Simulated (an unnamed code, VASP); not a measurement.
# Be31C16 (V_Be): VASP beside the unnamed code, part 2 of 2

Wanted: the spread between two codes on one cell, functional and k mesh. The cell is taken from a series of runs on this material, whose earlier steps may have relaxed, scaled, displaced or heated it; both programs get it as it stands.

VASP 6.6.1 and the unnamed code.

So far: The starting structure; the unnamed code: single point, HSE06.

In doubt: the hybrid run may have settled on a false gap or state (step 2), so the values of those runs are not to be relied on; a hybrid run on one k-point (step 2), which bears on gaps, levels and energies.

## 3. VASP: single point, HSE06

Level of this step: HSE06; plane waves and PAW (Be, C) (VASP).

The same cell, functional, mesh and smearing now go to VASP, with its own data sets.

Lines of VASP's logs that name or quote its potential files are left out.

The run reads the wave functions of an earlier VASP run, which isn't shown here.

Input file INCAR:

```
SYSTEM = Be31C16
PREC = Accurate
ENCUT = 520
EDIFF = 1E-06
NELM = 100
ISMEAR = -1
SIGMA = 0.01
LREAL = Auto
ALGO = Normal
LHFCALC = .TRUE.
AEXX = 0.25
GGA = PE
HFSCREEN = 0.208
LASPH = .TRUE.
NBANDS = 95
PRECFOCK = Fast
LORBIT = 11
LWAVE = .FALSE.
LCHARG = .FALSE.
ISIF = 2
```

Input file POSCAR:

```
Be31C16
1.0
   -4.3283941192      4.3283941192      4.3283941192
    4.3283941192     -4.3283941192      4.3283941192
    4.3283941192      4.3283941192     -4.3283941192
Be C
31 16
Direct
    0.0096900410      0.0026585056      0.2554591459
    0.0096573438      0.2552457249      0.0028133462
    0.0022770016      0.5005031886      0.7458798258
    0.0022728918      0.7456519172      0.5007091944
    0.2544660525      0.0003350817      0.0005236085
    0.2549308963      0.2479552321      0.7460536854
    0.2549528504      0.7458567149      0.2481219216
    0.5075932818      0.9984183631      0.7533349018
    0.4995507487      0.2479272001      0.5007145616
    0.4995456891      0.5005165454      0.2481354146
    0.5075291960      0.7531286336      0.9986048235
    0.7546900879      0.0008159661      0.5007480257
    0.7571392068      0.2553931413      0.2555941241
    0.7547697462      0.5005136001      0.0010620722
    0.7520994690      0.7531131110      0.7533004930
    0.9984494484      0.0004812851      0.7511990375
    0.0130425692      0.2651839320      0.5007767770
    0.0131316069      0.5005183203      0.2654669545
    0.9984425346      0.7509651887      0.0006666734
    0.2480409922      0.9964435785      0.5008064441
    0.2480124889      0.2719630409      0.2721259481
    0.2479862048      0.5005607872      0.9966557765
    0.2483915282      0.7359910084      0.7362176999
    0.4985399727      0.0005833376      0.2512612089
    0.4985402993      0.2510288384      0.0007761460
    0.4767718699      0.5005446484      0.7295141675
    0.4766607120      0.7292235114      0.5007230206
    0.7521099239      0.0046716042      0.0048975365
    0.7480113383      0.2500993587      0.7502670166
    0.7428594126      0.5005384913      0.5007697230
    0.7480033279      0.7500630588      0.2502870054
    0.0022291053      0.0032677989      0.0034739677
    0.0023571050      0.2507855127      0.7481893642
    0.9876285670      0.5005007139      0.5008109424
    0.0023961254      0.7480045800      0.2509804139
    0.2521696277      0.9977763286      0.7505611422
    0.2516948498      0.2368944255      0.5007582575
    0.2516589511      0.5005484243      0.2370523238
    0.2521469677      0.7503128354      0.9979443317
    0.4995562696      0.9978564728      0.5007627277
    0.5003035309      0.2513202354      0.2515308427
    0.4995272909      0.5005239882      0.9980749743
    0.5153043261      0.7641795972      0.7643491277
    0.7548919848      0.0033269531      0.2533343239
    0.7548982926      0.2530557405      0.0034842063
    0.7495317405      0.5005185459      0.7499853145
    0.7494962567      0.7497711995      0.5007458109
```

Input file KPOINTS:

```
Automatic mesh
0
Gamma
1 1 1
0 0 0
```

PAW data sets: Be and C (PBE family, release 64).

Command:

```sh
$ export OMP_NUM_THREADS=3
$ mpirun -np 1 vasp_gam
```

Numbers of over 12 decimals in the logs are rounded to 6 here.

The program printed:

```text
[banner, memory and clock lines left out]
running    1 mpi-ranks, on    1 nodes
[...]
Offloading initialized ...    1 GPUs detected
[...]
LDA part: xc-table for (Slater+PW92), standard interpolation
 found WAVECAR, reading the header
 POSCAR, INCAR and KPOINTS ok, starting setup
[...]
reading WAVECAR
 the WAVECAR file was read successfully
 initial charge from wavefunction
 entering main loop
       N       E                     dE             d eps       ncg     rms          rms(c)
DAV:   1    -0.297354632513E+03   -0.29735E+03   -0.32319E+00   204   0.757E+00    0.176E+00
DAV:   2    -0.297373460420E+03   -0.18828E-01   -0.70715E-02   236   0.893E-01    0.128E+00
DAV:   3    -0.297368866548E+03    0.45939E-02   -0.34565E-03   228   0.192E-01    0.718E-01
DAV:   4    -0.297367051998E+03    0.18145E-02   -0.56636E-04   236   0.857E-02    0.404E-01
[...]
DAV:   9    -0.297366142719E+03    0.52616E-05   -0.21220E-06   148   0.594E-03    0.233E-02
DAV:  10    -0.297366141710E+03    0.10085E-05   -0.11976E-06   140   0.430E-03    0.127E-02
DAV:  11    -0.297366141893E+03   -0.18256E-06   -0.31788E-07   140   0.250E-03
   1 F= -.29736614E+03 E0= -.29736614E+03  d E =-.276919E-13
```

From OUTCAR (step 3):

```text
  Total       -8.2982080     -8.3488627     -8.3202566      2.1745638     -2.2864682      2.1694501
  in kB      -40.9877909    -41.2379927    -41.0966966     10.7409416    -11.2936769     10.7156830
  external PRESSURE =     -41.1074934 kB  Pullay stress =       0.0000000 kB

 POSITION                                       TOTAL-FORCE (eV/Angst)
 -----------------------------------------------------------------------------------
      1.07529      1.13616     -1.05228        -0.015538      0.017191      0.013198
      1.07518     -1.05083      1.13443        -0.015624      0.014279      0.014895
      5.38498      1.07194     -1.05223        -0.014528      0.002254      0.017543
      5.38490     -1.05037      1.07005        -0.014560      0.018412      0.001464
     -1.09771      1.10225      1.10061        -0.010787      0.013037      0.010906
      3.19902      3.25941     -1.05253        -0.017275      0.018363      0.014900
      3.19879     -1.05086      3.25793        -0.014594      0.014226      0.015569
      5.38521      1.13625      3.25788        -0.011574      0.015388      0.015195
      1.07816      3.25642      1.06809        -0.014994      0.017372      0.008297
      1.07823      1.06983      3.25464        -0.016011      0.008509      0.018662
      5.38541      3.25930      1.13427        -0.013007      0.018278      0.016266
     -1.09563      5.43050      1.10269        -0.012038      0.014062      0.011535
     -1.06544      3.27807      3.27633         0.000202      0.018524      0.016254
     -1.09592      1.10512      5.42876        -0.008827      0.008812      0.013200
[...]
-----------------------------------------------------------------------------------
    total drift:                               -0.030874     -0.022715     -0.016631

  FREE ENERGIE OF THE ION-ELECTRON SYSTEM (eV)
  ---------------------------------------------------
  free  energy   TOTEN  =      -297.3661418926 eV

  energy  without entropy=     -297.3661418926  energy(sigma->0) =     -297.36614189

[... 3 further parts left out ...]
[key lines of the parts left out:]
E-fermi :   7.1859
```

The run ends at a pressure of -4.11 GPa, with forces up to 0.037 eV/Å.

## 4. Differences

Known differences besides the potentials themselves: exact exchange at q = 0 is treated differently, which shows on coarse meshes; VASP keeps PBE cores, the unnamed code makes them for the functional; the cutoff is 420 eV in the unnamed code and 520 eV in VASP (PREC = Accurate, projectors in real space); VASP takes a coarser grid for exact exchange (PRECFOCK = Fast). Total energies have different zeros and are not compared.

Compared:

| quantity | unnamed code | VASP | difference |
| --- | --- | --- | --- |
| gap on the k mesh (eV) | 0.781 | 0.913 | -0.132 |

The largest component of a force difference here is 18 meV/Å. A gap on the mesh is an upper bound, since the band edges may lie between its points.

## 5. Outcome

| Item | Value |
| --- | --- |
| difference in gap on the k mesh (single point, HSE06) | -0.13 eV |

In words: The difference in gap on the k mesh is -0.13 eV (single point, HSE06), beyond the 0.08 eV picked in this series as the mark of a large difference. What causes the difference of the single point, HSE06 pair stays open here. Such differences can come from data sets, numerical settings and the points named under the comparisons, not from the functional's error against experiment.

[Lines on the potential files, build, host, timing and source positions are cut from VASP's logs without a mark.]

[Logs are printed without paths, hosts, clocks, repeated set-up lines and the standing remarks that a program may print on its own settings, such as how far it seeks lower states.]

[Hosts, paths, dates, database ids (printed as entryN), source tags and the programs' standing remarks are cut or masked in the printed files.]

[VASP runs that did not converge can be left out without a line of their own.]
